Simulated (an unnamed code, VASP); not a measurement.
# Cross-check of Ru (Ruthenium) between VASP and the unnamed code, part 2 of 2

Aim: how closely do two programs agree when they are given the same cell, functional and k mesh? The cell is taken from a series of runs on this material, whose earlier steps may have relaxed, scaled, displaced or heated it; both programs get it as it stands.

VASP 6.6.1 and the unnamed code.

So far: The starting structure; the unnamed code: zone-centre phonons, PBE.

## Step 3: VASP: zone-centre phonons, PBE

Level of this step: PBE; plane waves and PAW (Ru_pv) (VASP).

The same cell, functional, mesh and smearing now go to VASP, with its own data sets.

Lines of VASP's logs that name or quote its potential files are left out.

Input file INCAR:

```
SYSTEM = Ru
PREC = Accurate
ENCUT = 500
EDIFF = 1E-08
NELM = 120
ISMEAR = 1
SIGMA = 0.2
LREAL = .FALSE.
ALGO = Normal
GGA = PE
NBANDS = 20
LASPH = .TRUE.
LORBIT = 11
LWAVE = .FALSE.
LCHARG = .FALSE.
ISIF = 2
IBRION = 8
GGA_COMPAT = .FALSE.
```

Input file POSCAR:

```
Ru
1.0
    2.7194809999      0.0000000000      0.0000000000
   -1.3597405000      2.3551396310      0.0000000000
    0.0000000000      0.0000000000      4.2964067716
Ru
2
Direct
    0.3333333334      0.6666666668      0.2500000000
    0.6666666668      0.3333333334      0.7500000000
```

Input file KPOINTS:

```
Automatic mesh
0
Gamma
9 9 6
0 0 0
```

The projector-augmented-wave data sets are Ru_pv (PBE family, release 64).

The run is started by

```console
$ mpirun -np 1 vasp_std
```

Numbers of over 12 decimals in the logs are rounded to 6 here.

The program printed:

```text
[banner, memory and clock lines left out]
running    1 mpi-ranks, on    1 nodes
 distrk:  each k-point on    1 cores,    1 groups
 distr:  one band on    1 cores,    1 groups

 POSCAR found type information on POSCAR Ru
 POSCAR found :  1 types and       2 ions
 LDA part: xc-table for (Slater+PW92), standard interpolation
 POSCAR, INCAR and KPOINTS ok, starting setup
 FFT: planning ... GRIDC
 FFT: planning ... GRID_SOFT
 FFT: planning ... GRID
 WAVECAR not read
 entering main loop
       N       E                     dE             d eps       ncg     rms          rms(c)
DAV:   1     0.285268813384E+03    0.28527E+03   -0.17434E+04  1920   0.151E+03
DAV:   2    -0.139873124799E+02   -0.29926E+03   -0.29123E+03  1968   0.456E+02
DAV:   3    -0.197954345839E+02   -0.58081E+01   -0.57707E+01  2200   0.712E+01
DAV:   4    -0.198407113170E+02   -0.45277E-01   -0.45245E-01  2532   0.594E+00
DAV:   5    -0.198412843992E+02   -0.57308E-03   -0.57208E-03  2152   0.563E-01    0.172E+01
DAV:   6    -0.185676210010E+02    0.12737E+01   -0.29668E+00  2152   0.174E+01    0.446E+00
DAV:   7    -0.184905227806E+02    0.77098E-01   -0.38008E-01  2212   0.485E+00    0.104E+00
DAV:   8    -0.184842096067E+02    0.63132E-02   -0.22131E-02  2156   0.100E+00    0.277E-01
DAV:   9    -0.184838004041E+02    0.40920E-03   -0.14834E-03  2212   0.420E-01    0.336E-02
DAV:  10    -0.184838049448E+02   -0.45407E-05   -0.10213E-04  2132   0.105E-01    0.275E-02
DAV:  11    -0.184838012335E+02    0.37113E-05   -0.13296E-05  2176   0.346E-02    0.183E-03
DAV:  12    -0.184838007958E+02    0.43771E-06   -0.15289E-07  2368   0.404E-03    0.999E-04
DAV:  13    -0.184838008267E+02   -0.30888E-07   -0.66826E-09  1416   0.832E-04    0.382E-04
DAV:  14    -0.184838008503E+02   -0.23575E-07   -0.60357E-10  1328   0.276E-04    0.171E-05
DAV:  15    -0.184838008530E+02   -0.27358E-08   -0.51974E-11  1292   0.795E-05
   1 F= -.18483801E+02 E0= -.18485661E+02  d E =0.558160E-02
 Linear response reoptimize wavefunctions to high precision
DAV:   1    -0.184838008504E+02    0.26012E-08   -0.33121E-11  1264   0.553E-05
DAV:   2    -0.184838008504E+02   -0.68212E-11   -0.43635E-12  1240   0.143E-05
 Linear response DOF=           2
 Linear response progress:
  Degree of freedom:   1/  2
       N       E                     dE             d eps       ncg     rms          rms(c)
RMM:   1    -0.518711430358E+00   -0.51871E+00    0.30611E+00  6677   0.593E+01
RMM:   2    -0.618935874984E+00   -0.10022E+00   -0.11768E-01  9183   0.288E+00    0.137E-01
RMM:   3    -0.617857890057E+00    0.10780E-02   -0.34543E-03 10590   0.480E-01    0.634E-02
RMM:   4    -0.616495859978E+00    0.13620E-02   -0.43842E-04 10628   0.169E-01    0.244E-02
RMM:   5    -0.616309820172E+00    0.18604E-03   -0.41858E-05 12436   0.426E-02    0.113E-02
RMM:   6    -0.616219069732E+00    0.90750E-04   -0.32391E-05 10783   0.152E-02    0.101E-02
RMM:   7    -0.616180785222E+00    0.38285E-04   -0.25318E-05 10647   0.980E-03    0.763E-04
RMM:   8    -0.616194160740E+00   -0.13376E-04   -0.13003E-05 13566   0.293E-03    0.376E-04
RMM:   9    -0.616203894847E+00   -0.97341E-05   -0.85460E-06 12622   0.105E-03    0.732E-05
RMM:  10    -0.616203827399E+00    0.67448E-07   -0.40312E-06 14089   0.577E-04    0.267E-05
RMM:  11    -0.616204325301E+00   -0.49790E-06   -0.19883E-06 13676   0.388E-04    0.828E-06
RMM:  12    -0.616204234385E+00    0.90916E-07   -0.10836E-06 14394   0.292E-04    0.317E-06
RMM:  13    -0.616204198248E+00    0.36137E-07   -0.60184E-07 14456   0.242E-04    0.169E-06
RMM:  14    -0.616204233982E+00   -0.35735E-07   -0.34635E-07 13676   0.217E-04    0.111E-06
RMM:  15    -0.616204249500E+00   -0.15517E-07   -0.20457E-07 12985   0.200E-04    0.423E-07
RMM:  16    -0.616204264154E+00   -0.14654E-07   -0.15178E-07 12890   0.191E-04    0.223E-07
RMM:  17    -0.616204265388E+00   -0.12345E-08   -0.11678E-07 10702   0.185E-04    0.203E-07
RMM:  18    -0.616204268437E+00   -0.30489E-08   -0.88661E-08 10832   0.181E-04    0.198E-07
 first order change of Fermi-energy  -0.57210E-05
 force on displaced ion       1 direction 1 :  -7.635   0.003   0.000
 Linear response progress:
  Degree of freedom:   2/  2
       N       E                     dE             d eps       ncg     rms          rms(c)
RMM:   1    -0.629432515586E+00   -0.62943E+00    0.36089E+00  2558   0.600E+01
RMM:   2    -0.740211607791E+00   -0.11078E+00   -0.12791E-01  3549   0.296E+00    0.142E-01
RMM:   3    -0.740035731683E+00    0.17588E-03    0.68402E-04  3989   0.447E-01    0.727E-02
RMM:   4    -0.739520647238E+00    0.51508E-03    0.12317E-04  3893   0.168E-01    0.224E-02
RMM:   5    -0.739327488201E+00    0.19316E-03    0.11100E-03  4513   0.522E-02    0.161E-02
RMM:   6    -0.739342357871E+00   -0.14870E-04    0.34065E-04  4081   0.182E-02    0.110E-02
RMM:   7    -0.739279656269E+00    0.62702E-04    0.17395E-04  3943   0.105E-02    0.218E-03
RMM:   8    -0.739268052204E+00    0.11604E-04    0.19263E-04  4716   0.429E-03    0.687E-04
RMM:   9    -0.739280383365E+00   -0.12331E-04    0.11167E-04  4463   0.152E-03    0.101E-04
RMM:  10    -0.739281109778E+00   -0.72641E-06    0.10240E-04  4625   0.685E-04    0.466E-05
RMM:  11    -0.739287247870E+00   -0.61381E-05    0.45921E-05  5025   0.424E-04    0.140E-05
RMM:  12    -0.739287194540E+00    0.53330E-07    0.47596E-05  4824   0.308E-04    0.462E-06
RMM:  13    -0.739290238167E+00   -0.30436E-05    0.16436E-05  5310   0.244E-04    0.215E-06
RMM:  14    -0.739289790913E+00    0.44725E-06    0.20945E-05  5197   0.209E-04    0.181E-06
RMM:  15    -0.739291296730E+00   -0.15058E-05    0.56431E-06  5096   0.191E-04    0.110E-06
RMM:  16    -0.739290998595E+00    0.29813E-06    0.85272E-06  4833   0.178E-04    0.615E-07
RMM:  17    -0.739291572163E+00   -0.57357E-06    0.27053E-06  4499   0.171E-04    0.650E-07
RMM:  18    -0.739291480958E+00    0.91205E-07    0.37344E-06  4757   0.167E-04    0.357E-07
RMM:  19    -0.739291681830E+00   -0.20087E-06    0.17280E-06  4819   0.164E-04    0.226E-07
RMM:  20    -0.739291669848E+00    0.11982E-07    0.17829E-06  3983   0.162E-04    0.254E-07
RMM:  21    -0.739291756625E+00   -0.86777E-07    0.83637E-07  3702   0.160E-04    0.256E-07
RMM:  22    -0.739291737430E+00    0.19195E-07    0.11126E-06  3668   0.160E-04    0.252E-07
 first order change of Fermi-energy   0.45909E-04
 force on displaced ion       1 direction 3 :  -0.000   0.000 -12.762
 Linear response finished
```

Parts of OUTCAR (step 3):

```text
ion  position               nearest neighbor table
   1  0.333  0.667  0.250-   2 2.66   2 2.66   2 2.66   2 2.66   2 2.66   2 2.66
   2  0.667  0.333  0.750-   1 2.66   1 2.66   1 2.66   1 2.66   1 2.66   1 2.66

  LATTYP: Found a hexagonal cell.
 ALAT       =     2.7194809999
 C/A-ratio  =     1.5798627649

 Subroutine GETGRP returns: Found 24 space group operations
 (whereof 12 operations were pure point group operations)

The static configuration has the point symmetry D_3d.
 The point group associated with its full space group is D_6h.

 Found     48 irreducible k-points:

   k-points           NKPTS =     48   k-points in BZ     NKDIM =     48   number of bands    NBANDS=     20

   dimension x,y,z NGX =    20 NGY =   20 NGZ =   32
   dimension x,y,z NGXF=    40 NGYF=   40 NGZF=   64

   ENCUT  =  500.0 eV  36.75 Ry    6.06 a.u.   4.96  4.96  7.83*2*pi/ulx,y,z

   NELECT =      28.0000    total number of electrons

 k-points in reciprocal lattice and weights: Automatic mesh
   0.00000000  0.00000000  0.00000000       0.002
   0.11111111  0.00000000  0.00000000       0.012
   0.22222222 -0.00000000  0.00000000       0.012
   0.33333333 -0.00000000  0.00000000       0.012
   0.44444444 -0.00000000  0.00000000       0.012
   0.11111111  0.11111111  0.00000000       0.012
   0.22222222  0.11111111  0.00000000       0.025
   0.33333333  0.11111111  0.00000000       0.025
   0.44444444  0.11111111  0.00000000       0.012
[...]
0.33333333  0.22222222  0.50000000       0.025
   0.33333333  0.33333333  0.50000000       0.004

 average (electrostatic) potential at core
       1 -67.4417       2 -67.4417

  Total       -0.0583963     -0.0583963      0.0350486      0.0000000     -0.0000000      0.0000000
  in kB       -3.4000685     -3.4000685      2.0406715      0.0000000     -0.0000000      0.0000000
  external PRESSURE =      -1.5864885 kB  Pullay stress =       0.0000000 kB

  energy-cutoff  :      500.00
  volume of cell :       27.52
      direct lattice vectors                 reciprocal lattice vectors
     2.719481000  0.000000000  0.000000000     0.367717223  0.212301637  0.000000000
    -1.359740500  2.355139631  0.000000000     0.000000000  0.424603275  0.000000000
     0.000000000  0.000000000  4.296406772     0.000000000  0.000000000  0.232752636

 POSITION                                       TOTAL-FORCE (eV/Angst)
 -----------------------------------------------------------------------------------
     -0.00000      1.57009      1.07410        -0.000000      0.000000     -0.000000
      1.35974      0.78505      3.22231         0.000000     -0.000000      0.000000
 -----------------------------------------------------------------------------------
    total drift:                               -0.000000     -0.000000      0.000000

 Eigenvectors and eigenvalues of the dynamical matrix
 ----------------------------------------------------

   1 f  =    7.856138 THz    49.361573 2PiTHz  262.052566 cm-1    32.490363 meV
             X         Y         Z           dx          dy          dz
     -0.000000  1.570093  1.074102     0.000000    0.000000   -0.707107
      1.359741  0.785047  3.222305     0.000000   -0.000000    0.707107

   2 f  =    6.076712 THz    38.181108 2PiTHz  202.697297 cm-1    25.131251 meV
             X         Y         Z           dx          dy          dz
     -0.000000  1.570093  1.074102     0.593817   -0.383902    0.000000
      1.359741  0.785047  3.222305    -0.593817    0.383902    0.000000

   3 f  =    6.076712 THz    38.181108 2PiTHz  202.697297 cm-1    25.131251 meV
             X         Y         Z           dx          dy          dz
     -0.000000  1.570093  1.074102     0.383902    0.593817   -0.000000
      1.359741  0.785047  3.222305    -0.383902   -0.593817   -0.000000

   4 f  =    0.000000 THz     0.000000 2PiTHz    0.000001 cm-1     0.000000 meV
             X         Y         Z           dx          dy          dz
     -0.000000  1.570093  1.074102    -0.288052    0.640483    0.082504
      1.359741  0.785047  3.222305    -0.288052    0.640483    0.082504

   5 f/i=    0.000000 THz     0.000000 2PiTHz    0.000001 cm-1     0.000000 meV
             X         Y         Z           dx          dy          dz
     -0.000000  1.570093  1.074102     0.517993    0.175213    0.448312
      1.359741  0.785047  3.222305     0.517993    0.175213    0.448312

   6 f/i=    0.000000 THz     0.000000 2PiTHz    0.000001 cm-1     0.000000 meV
             X         Y         Z           dx          dy          dz
     -0.000000  1.570093  1.074102     0.385629    0.243066   -0.540564
      1.359741  0.785047  3.222305     0.385629    0.243066   -0.540564

 ELASTIC MODULI CONTR FROM IONIC RELAXATION (kBar)
 Direction    XX          YY          ZZ          XY          YZ          ZX
 --------------------------------------------------------------------------------
 XX         -31.8794     31.8794     -0.0000      0.0000     -0.0000      0.0000
 YY          31.8794    -31.8794      0.0000      0.0000     -0.0000      0.0000
 ZZ          -0.0000      0.0000     -0.0000      0.0000      0.0000      0.0000
 XY           0.0000      0.0000      0.0000    -31.8794      0.0000      0.0000
 YZ          -0.0000     -0.0000      0.0000      0.0000     -0.0000      0.0000
 ZX           0.0000      0.0000      0.0000      0.0000      0.0000      0.0000
 --------------------------------------------------------------------------------
```

The k-mesh is coarse for a metal.

## Step 4: Comparison

Known differences besides the potentials themselves: VASP's run holds the zone centre alone; the data sets hold 32 valence electrons in the unnamed code (on its PAW soft_1 files) and 28 in VASP; the cutoff is 420 eV in the unnamed code and 500 eV in VASP. Total energies have different zeros and are not compared.

Both answers:

```csv
quantity,unnamed code,VASP,difference
optical mode 1 to 2 (cm⁻¹),202.7,202.7,+0.01 %
optical mode 3 (cm⁻¹),262.7,262.1,+0.25 %
```

Modes are paired by rising frequency, not by their patterns, so a pair may set unlike modes beside each other; they are those without the splitting of longitudinal modes.

## Step 5: Results

```yaml
r_m_s_difference_of_the_optical_zone_centre_modes_each_program_s_sorted_by_frequency_zone_centre_phonons_pbe: 0.38 cm⁻¹
```

**Reading.** The r.m.s. difference of the optical zone-centre modes, each program's sorted by frequency is 0.38 cm⁻¹ (zone-centre phonons, PBE). The data sets hold unlike numbers of valence electrons (32 in the unnamed code and 28 in VASP), so part of the differences may come from the potentials. Such differences can come from data sets, numerical settings and the points named under the comparisons, not from the functional's error against experiment.

[Lines on the potential files, build, host, timing and source positions are cut from VASP's logs without a mark.]

[Logs are printed without paths, hosts, clocks, repeated set-up lines and the standing remarks that a program may print on its own settings, such as how far it seeks lower states.]

[Hosts, paths, dates, database ids (printed as entryN), source tags and the programs' standing remarks are cut or masked in the printed files.]

[VASP runs that did not converge can be left out without a line of their own.]
